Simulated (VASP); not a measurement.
# TlSn (P4/mmm) in VASP: a series of runs

Runs on TlSn. Level: r2SCAN. Tasks: electric field gradients.

Everything below comes from runs of VASP 6.6.1. Logs are shortened: lines on timing, memory, paths and dates and some standing lists are left out, and cuts for length are marked.

## Step 1: The cell of the first run

It takes space group P4/mmm (No. 123, tetragonal). The conventional cell has a = 2.663 Å, b = 2.663 Å, c = 3.224 Å, α = 90.00°, β = 90.00°, γ = 90.00°. Within 3.3 Å of Tl (site symmetry 4/mmm) lie 8 Sn at 2.48 Å and 6 Tl at 2.66 to 3.22 Å. Within 3.3 Å of Sn (site symmetry 4/mmm) lie 8 Tl at 2.48 Å and 6 Sn at 2.66 to 3.22 Å.

## Step 2: Electric field gradients, r2SCAN (11.43 Å³/atom)

The input, POSCAR:

```
TlSn
1.0
    2.6633557366      0.0000000000      0.0000000000
    0.0000000000      2.6633557366      0.0000000000
    0.0000000000      0.0000000000      3.2235275613
Tl Sn
1 1
Direct
    0.0000000000      0.0000000000      0.0000000000
    0.5000000000      0.5000000000      0.5000000000
```

The input, INCAR.step1:

```
PREC     = Accurate       # precision mode
ENCUT    = 520            # plane-wave cutoff, eV
ISMEAR   = -1             # smearing method
SIGMA    = 0.05           # smearing width, eV
LREAL    = False          # projectors in reciprocal space
LASPH    = True           # aspherical terms in the spheres
NELM     = 60             # most SCF steps
NBANDS   = 20             # bands
GGA      = PE             # functional
ALGO     = Normal         # electronic algorithm
EDIFF    = 1E-4           # SCF threshold, eV
LWAVE    = True           # write WAVECAR
LCHARG   = False          # write CHGCAR
```

The input, INCAR.step2:

```
PREC     = Accurate       # precision mode
ENCUT    = 520            # plane-wave cutoff, eV
EDIFF    = 1E-8           # SCF threshold, eV
ISMEAR   = -1             # smearing method
SIGMA    = 0.05           # smearing width, eV
LREAL    = False          # projectors in reciprocal space
LASPH    = True           # aspherical terms in the spheres
NELM     = 60             # most SCF steps
ALGO     = Normal         # electronic algorithm
ISIF     = 2              # what is computed and relaxed
LWAVE    = False          # write WAVECAR
LCHARG   = False          # write CHGCAR
METAGGA  = R2SCAN         # meta-GGA
LMIXTAU  = True         
LEFG     = True         
NBANDS   = 20             # bands
ISTART   = 1
```

The input, KPOINTS:

```
Automatic mesh
0
Gamma
  10 10 8
```

Potentials or basis: VASP PAW PBE potentials, release 64 (Tl_d, Sn_d).

The run is started by

```console
$ cat potpaw_PBE.64/Tl_d/POTCAR potpaw_PBE.64/Sn_d/POTCAR > POTCAR
$ cp INCAR.step1 INCAR
$ mpirun -np 1 vasp_std > vasp.out
$ cp INCAR.step2 INCAR
$ mpirun -np 1 vasp_std > vasp.out
```

OUTCAR:

```text
PREC = Accurate
   ENCUT = 520
   EDIFF = 1E-8
   ISMEAR = -1
   LREAL = False
   LASPH = True
   NELM = 60
   ISIF = 2
   METAGGA = R2SCAN
   ISTART = 1

 ion  position               nearest neighbor table
   1  0.000  0.000  0.000-   2 2.48   2 2.48   2 2.48   2 2.48   2 2.48   2 2.48   2 2.48   2 2.48

   2  0.500  0.500  0.500-   1 2.48   1 2.48   1 2.48   1 2.48   1 2.48   1 2.48   1 2.48   1 2.48

  LATTYP: Found a simple tetragonal cell.
 ALAT       =     2.6633557366
 C/A-ratio  =     1.2103255742

  Lattice vectors:

 A1 = (   2.6633557366,   0.0000000000,   0.0000000000)
 A2 = (   0.0000000000,   2.6633557366,   0.0000000000)
 A3 = (   0.0000000000,   0.0000000000,   3.2235275613)

Analysis of symmetry for initial positions (statically):
=====================================================================
 Subroutine PRICEL returns:
 Original cell was already a primitive cell.

 Routine SETGRP: Setting up the symmetry group for a
 simple tetragonal supercell.

 Subroutine GETGRP returns: Found 16 space group operations
 (whereof 16 operations were pure point group operations)
 out of a pool of 16 trial point group operations.

The static configuration has the point symmetry D_4h.

Analysis of symmetry for dynamics (positions and initial velocities):
=====================================================================
 Subroutine PRICEL returns:
 Original cell was already a primitive cell.

 Routine SETGRP: Setting up the symmetry group for a
 simple tetragonal supercell.

 Subroutine GETGRP returns: Found 16 space group operations
 (whereof 16 operations were pure point group operations)
 out of a pool of 16 trial point group operations.

The dynamic configuration has the point symmetry D_4h.

 Subroutine INISYM returns: Found 16 space group operations
 (whereof 16 operations are pure point group operations),
 and found     1 'primitive' translations

----------------------------------------------------------------------------------------

                                     Primitive cell

  volume of cell :      22.8660

  direct lattice vectors                    reciprocal lattice vectors
     2.663355737  0.000000000  0.000000000     0.375466178  0.000000000  0.000000000
     0.000000000  2.663355737  0.000000000     0.000000000  0.375466178  0.000000000
     0.000000000  0.000000000  3.223527561     0.000000000  0.000000000  0.310219156

  length of vectors
     2.663355737  2.663355737  3.223527561     0.375466178  0.375466178  0.310219156

  position of ions in fractional coordinates (direct lattice)
     0.000000000  0.000000000  0.000000000
     0.500000000  0.500000000  0.500000000

  ion indices of the primitive-cell ions
   primitive index   ion index
                 1           1
                 2           2

----------------------------------------------------------------------------------------

 KPOINTS: Automatic mesh

Automatic generation of k-mesh.
 Grid dimensions read from file:
 generate k-points for:   10   10    8

 Generating k-lattice:

  Cartesian coordinates                     Fractional coordinates (reciprocal lattice)
     0.037546618  0.000000000  0.000000000     0.100000000  0.000000000  0.000000000
     0.000000000  0.037546618  0.000000000     0.000000000  0.100000000  0.000000000
     0.000000000  0.000000000  0.038777395     0.000000000  0.000000000  0.125000000

  Length of vectors
     0.037546618  0.037546618  0.038777395

  Shift w.r.t. Gamma in fractional coordinates (k-lattice)
     0.000000000  0.000000000  0.000000000

 Subroutine IBZKPT returns following result:
 ===========================================

 Found    105 irreducible k-points:

 Following reciprocal coordinates:
            Coordinates               Weight
  0.000000  0.000000  0.000000      1.000000
  0.100000  0.000000  0.000000      4.000000
  0.200000  0.000000  0.000000      4.000000
  0.300000  0.000000  0.000000      4.000000
  0.400000  0.000000  0.000000      4.000000
  0.500000  0.000000  0.000000      2.000000
[... 16 lines left out ...]
  0.100000  0.000000  0.125000      8.000000
  0.200000  0.000000  0.125000      8.000000
 [... further k-points ...]
   k-points           NKPTS =    105   k-points in BZ     NKDIM =    105   number of bands    NBANDS=     20
   number of dos      NEDOS =    301   number of ions     NIONS =      2
   total plane-waves  NPLWV =   9600
   dimension x,y,z NGX =    20 NGY =   20 NGZ =   24
   dimension x,y,z NGXF=    40 NGYF=   40 NGZF=   48
   ions per type =               1   1
   NGX,Y,Z   is equivalent  to a cutoff of  12.48, 12.48, 12.38 a.u.
   NGXF,Y,Z  is equivalent  to a cutoff of  24.97, 24.97, 24.75 a.u.
 SYSTEM =  unknown system
   PREC   = accura    normal or accurate (medium, high low for compatibility)
   ISTART =      1    job   : 0-new  1-cont  2-samecut
   ICHARG =      0    charge: 1-file 2-atom 10-const
   ISPIN  =      1    spin polarized calculation?
   LNONCOLLINEAR =      F non collinear calculations
   LSORBIT =      F    spin-orbit coupling
   LASPH  =      T    aspherical Exc in radial PAW
   ENCUT  =  520.0 eV  38.22 Ry    6.18 a.u.   4.95  4.95  5.99*2*pi/ulx,y,z
   NELM   =     60;   NELMIN=  2; NELMDL=  0     # of ELM steps
   EDIFF  = 0.1E-07   stopping-criterion for ELM
   LREAL  =      F    real-space projection
   EDIFFG = 0.1E-06   stopping-criterion for IOM
   NSW    =      0    number of steps for IOM
   IBRION =     -1    ionic relax: 0-MD 1-quasi-New 2-CG
   NFREE  =      0    steps in history (QN), initial steepest desc. (CG)
   ISIF   =      2    stress and relaxation
   ISYM   =      2    0-nonsym 1-usesym 2-fastsym
   POTIM  = 0.5000    time-step for ionic-motion
   TEBEG  =    0.0;   TEEND  =   0.0 temperature during run
   PSTRESS=    0.0 pullay stress
   NELECT =      27.0000    total number of electrons
   NUPDOWN=      -1.0000    fix difference up-down
   EMIN   =  10.00;   EMAX   =-10.00  energy-range for DOS
   EFERMI =   0.00;   METHOD = LEGACY
   ISMEAR =    -1;   SIGMA  =   0.05  broadening in eV -4-tet -1-fermi 0-gaus
   EFERMI_NEDOS =   21; number of points for ismear=-14 and -15
   IALGO  =     38    algorithm
   IMIX   =      4    mixing-type and parameters
     AMIX     =   0.40;   BMIX     =  1.00
     AMIX_MAG =   1.60;   BMIX_MAG =  1.00
  volume/ion in A,a.u.               =      11.43        77.15
  Fermi-wavevector in a.u.,A,eV,Ry     =   1.730346  3.269879 40.737145  2.994096
  Thomas-Fermi vector in A             =   2.804919
   LORBIT       =      0    0 simple, 1 ext, 2 COOP (PROOUT), +10 PAW based schemes
   METAGGA = R2SCAN    functional components
   LHFCALC =     F    Hartree Fock is set to
   AEXX    =    0.0000 exact exchange contribution
   IVDW    =     0    specifies the selected vdW correction
   LEPSILON=     F    determine dielectric tensor
   LRPA    =     F    only Hartree local field effects (RPA)
 non-spin polarized calculation
  energy-cutoff  :      520.00
  volume of cell :       22.87
 maximum number of plane-waves:       628
 NGX is ok and might be reduce to    20
   NGX =  9   NGY =  9   NGZ = 11

 number of electron      27.0000025 magnetization

 Free energy of the ion-electron system (eV)
  ---------------------------------------------------
  ext. energy  EPLUGINS =         0.00000000
  ---------------------------------------------------
  free energy    TOTEN  =       -60.55143195 eV

  energy without entropy =      -60.54659696  energy(sigma->0) =      -60.54901446

 E-fermi :  25.0319     XC(G=0): -16.9361

 val. band max:       25.0215566342   @ k =   0.5000   0.3000   0.1250
 cond. band min:      25.0930160286   @ k =   0.2000   0.2000   0.3750
 fundamental gap:      0.0714593944
 Fermi energy:        25.0318927655

 k-point     1 :       0.0000    0.0000    0.0000
  band No.  band energies     occupation
      1      -1.5314      2.00000
      2      -1.3127      2.00000
      3      -0.4568      2.00000
      4      -0.4568      2.00000
      5      -0.0362      2.00000
      6       2.1186      2.00000
[... 12 lines left out ...]
     19      37.6166      0.00000
     20      37.6166      0.00000

 k-point     2 :       0.1000    0.0000    0.0000
  band No.  band energies     occupation
      1      -1.4549      2.00000
      2      -1.2446      2.00000
      3      -0.4959      2.00000
      4      -0.4355      2.00000
      5      -0.0746      2.00000
      6       2.3962      2.00000
[... 498 lines left out ...]
 k-point    24 :       0.2000    0.0000    0.1250
  band No.  band energies     occupation
      1      -1.2935      2.00000
      2      -0.9453      2.00000
      3      -0.6317      2.00000
      4      -0.3974      2.00000
      5      -0.1662      2.00000
      6       3.5034      2.00000
[... 12 lines left out ...]
     19      39.3489      0.00000
     20      40.5144      0.00000

 [... further k-points ...]
[... 5 lines left out ...]
  --------------------------------------------------------------------------------------
  -------------------------------------------------------------------------------------
  Total       56.7439061     56.7439061     55.9209892      0.0000000      0.0000000      0.0000000
  in kB     3975.9422459   3975.9422459   3918.2819568      0.0000000      0.0000000      0.0000000
  external PRESSURE =    3956.7221495 kB  Pullay stress =       0.0000000 kB

 VOLUME and BASIS-vectors are now :
 -----------------------------------------------------------------------------
  energy-cutoff  :      520.00
  volume of cell :       22.87
      direct lattice vectors                 reciprocal lattice vectors
     2.663355737  0.000000000  0.000000000     0.375466178  0.000000000  0.000000000
     0.000000000  2.663355737  0.000000000     0.000000000  0.375466178  0.000000000
     0.000000000  0.000000000  3.223527561     0.000000000  0.000000000  0.310219156

 POSITION                                       TOTAL-FORCE (eV/Angst)
 -----------------------------------------------------------------------------------
      0.00000      0.00000      0.00000         0.000000      0.000000      0.000000
      1.33168      1.33168      1.61176         0.000000      0.000000      0.000000
 -----------------------------------------------------------------------------------
    total drift:                               -0.000000      0.000000      0.000000

  FREE ENERGIE OF THE ION-ELECTRON SYSTEM (eV)
  ---------------------------------------------------
  free  energy   TOTEN  =       -60.5514319506 eV

  energy  without entropy=      -60.5465969637  energy(sigma->0) =      -60.54901446

 Electric field gradients (V/A^2)
---------------------------------------------------------------------
 ion       V_xx      V_yy      V_zz      V_xy      V_xz      V_yz
---------------------------------------------------------------------
   1     140.539   140.539  -281.078     0.000     0.000     0.000
   2       5.083     5.083   -10.166     0.000    -0.000    -0.000
---------------------------------------------------------------------

 Electric field gradients after diagonalization (V/A^2)
 (convention: |V_zz| > |V_xx| > |V_yy|)
----------------------------------------------------------------------
 ion       V_xx      V_yy      V_zz     asymmetry (V_yy - V_xx)/ V_zz
----------------------------------------------------------------------
   1     140.539   140.539  -281.078       0.000
   2       5.083     5.083   -10.166       0.000
----------------------------------------------------------------------

           NMR quadrupolar parameters

 Cq : quadrupolar parameter    Cq=e*Q*V_zz/h
 eta: asymmetry parameters     (V_yy - V_xx)/ V_zz
 Q  : nuclear electric quadrupole moment in mb (millibarn)
----------------------------------------------------------------------
 ion       Cq(MHz)       eta       Q (mb)
----------------------------------------------------------------------
   1      -0.680       0.000       1.000
   2      -0.025       0.000       1.000
----------------------------------------------------------------------
```

Run time: 56 s. Hardware: 1 thread of Intel Xeon 6975P-C (Granite Rapids), shared host; peak memory 0.17 GiB.

The run converged, but its numbers aren't listed here, since they failed a check.

Caveat: the cell stands under pressure; without QUAD_EFG the Cq values of the log hold for a quadrupole moment of 1 mb, not for the nuclei; the PAW data sets were made with another functional, which shifts forces and pressure a little; spin-orbit coupling is left out, which moves the levels of the heavy elements.

## Step 3: Electric field gradients, r2SCAN (14.29 Å³/atom)

This run uses another cell than the first one, of 14.29 Å³/atom.

The input, POSCAR:

```
TlSn
1.0
    2.8690129955      0.0000000000      0.0000000000
    0.0000000000      2.8690129955      0.0000000000
    0.0000000000      0.0000000000      3.4724398012
Tl Sn
1 1
Direct
    0.0000000000      0.0000000000      0.0000000000
    0.5000000000      0.5000000000      0.5000000000
```

The input, INCAR.step1:

```
PREC = Accurate
ENCUT = 520
ISMEAR = -1
SIGMA = 0.05
LREAL = False
LASPH = True
NELM = 60
NBANDS = 20
GGA = PE
ALGO = Normal
EDIFF = 1E-4
LWAVE = True
LCHARG = False
```

The input, INCAR.step2:

```
PREC = Accurate
ENCUT = 520
EDIFF = 1E-8
ISMEAR = -1
SIGMA = 0.05
LREAL = False
LASPH = True
NELM = 60
ALGO = Normal
ISIF = 2
LWAVE = False
LCHARG = False
METAGGA = R2SCAN
LMIXTAU = True
LEFG = True
NBANDS = 20
ISTART = 1
```

The input, KPOINTS:

```
regular mesh
0
Gamma
  10 10 8
```

Potentials or basis: VASP PAW PBE potentials, release 64 (Tl_d, Sn_d).

The run is started by

```console
$ cat potpaw_PBE.64/Tl_d/POTCAR potpaw_PBE.64/Sn_d/POTCAR > POTCAR
$ cp INCAR.step1 INCAR
$ mpirun -np 1 vasp_std > vasp.out
$ cp INCAR.step2 INCAR
$ mpirun -np 1 vasp_std > vasp.out
```

OUTCAR:

```text
PREC = Accurate
   ENCUT = 520
   EDIFF = 1E-8
   ISMEAR = -1
   LREAL = False
   LASPH = True
   NELM = 60
   ISIF = 2
   METAGGA = R2SCAN
   ISTART = 1

 ion  position               nearest neighbor table
   1  0.000  0.000  0.000-   2 2.67   2 2.67   2 2.67   2 2.67   2 2.67   2 2.67   2 2.67   2 2.67

   2  0.500  0.500  0.500-   1 2.67   1 2.67   1 2.67   1 2.67   1 2.67   1 2.67   1 2.67   1 2.67

  LATTYP: Found a simple tetragonal cell.
 ALAT       =     2.8690129955
 C/A-ratio  =     1.2103255742

  Lattice vectors:

[... 767 lines left out ...]
  free  energy   TOTEN  =       -70.0115697132 eV

  energy  without entropy=      -70.0052389489  energy(sigma->0) =      -70.00840433

 Electric field gradients (V/A^2)
---------------------------------------------------------------------
 ion       V_xx      V_yy      V_zz      V_xy      V_xz      V_yz
---------------------------------------------------------------------
   1      98.775    98.775  -197.551    -0.000     0.000     0.000
   2      10.321    10.321   -20.641    -0.000     0.000     0.000
---------------------------------------------------------------------

 Electric field gradients after diagonalization (V/A^2)
 (convention: |V_zz| > |V_xx| > |V_yy|)
----------------------------------------------------------------------
 ion       V_xx      V_yy      V_zz     asymmetry (V_yy - V_xx)/ V_zz
----------------------------------------------------------------------
   1      98.775    98.775  -197.551       0.000
   2      10.321    10.321   -20.641       0.000
----------------------------------------------------------------------

           NMR quadrupolar parameters

 Cq : quadrupolar parameter    Cq=e*Q*V_zz/h
 eta: asymmetry parameters     (V_yy - V_xx)/ V_zz
 Q  : nuclear electric quadrupole moment in mb (millibarn)
----------------------------------------------------------------------
 ion       Cq(MHz)       eta       Q (mb)
----------------------------------------------------------------------
   1      -0.478       0.000       1.000
   2      -0.050       0.000       1.000
----------------------------------------------------------------------
```

OUTCAR.step1:

```text
PREC = Accurate
   ENCUT = 520
   ISMEAR = -1
   LREAL = False
   LASPH = True
[... 775 lines left out ...]
      0.00000      0.00000      0.00000         0.000000      0.000000      0.000000
      1.43451      1.43451      1.73622         0.000000      0.000000      0.000000
 -----------------------------------------------------------------------------------
    total drift:                                0.000000      0.000000     -0.000000

  FREE ENERGIE OF THE ION-ELECTRON SYSTEM (eV)
  ---------------------------------------------------
  free  energy   TOTEN  =         1.8616907028 eV

  energy  without entropy=        1.8685712805  energy(sigma->0) =        1.86513099
```

OSZICAR.step1:

```text
N       E                     dE             d eps       ncg     rms          rms(c)
DAV:   1     0.200013786834E+03    0.20001E+03   -0.13953E+04  4724   0.215E+03
DAV:   2     0.133739051350E+02   -0.18664E+03   -0.18098E+03  4280   0.446E+02
DAV:   3     0.169566286013E+01   -0.11678E+02   -0.11542E+02  4732   0.975E+01
DAV:   4     0.147902977448E+01   -0.21663E+00   -0.21652E+00  4788   0.128E+01
DAV:   5     0.147420728947E+01   -0.48225E-02   -0.48223E-02  4780   0.199E+00    0.228E+01
DAV:   6     0.175847576050E+01    0.28427E+00   -0.25885E-01  5280   0.607E+00    0.145E+01
DAV:   7     0.185624685857E+01    0.97771E-01   -0.15903E-01  4780   0.462E+00    0.104E+00
DAV:   8     0.186178249127E+01    0.55356E-02   -0.35430E-02  5152   0.207E+00    0.278E-01
DAV:   9     0.186169070284E+01   -0.91788E-04   -0.99146E-04  4864   0.254E-01
   1 F= 0.18616907E+01 E0= 0.18651310E+01  d E =-.688058E-02
```

Run time: 70 s. Hardware: 1 thread of Intel Xeon 6975P-C (Granite Rapids), shared host; peak memory 0.19 GiB.

What came out:

| Item | Value |
| --- | --- |
| Free energy | -70.0116 eV |
| Pressure | 170.1 GPa |
| Band gap on the k mesh | zero (an odd number of electrons rules out a gap without spin polarisation) |
| Largest electric field gradient by atom | Tl -197.6; Sn -20.6 V/Å² |

Stress tensor (GPa, compression positive):
```
172.12   0.00   0.00
  0.00 172.12   0.00
  0.00   0.00 165.93
```

Electric field gradients, principal values (V/Å²):
| atom | least | middle | greatest (by size) |
| --- | --- | --- | --- |
| 1 Tl | 98.775 | 98.775 | -197.551 |
| 2 Sn | 10.321 | 10.321 | -20.641 |

Caveat: the cell stands under pressure; without QUAD_EFG the Cq values of the log hold for a quadrupole moment of 1 mb, not for the nuclei; the PAW data sets were made with another functional, which shifts forces and pressure a little; spin-orbit coupling is left out, which moves the levels of the heavy elements.

(Part 1 of 3 ends here.)
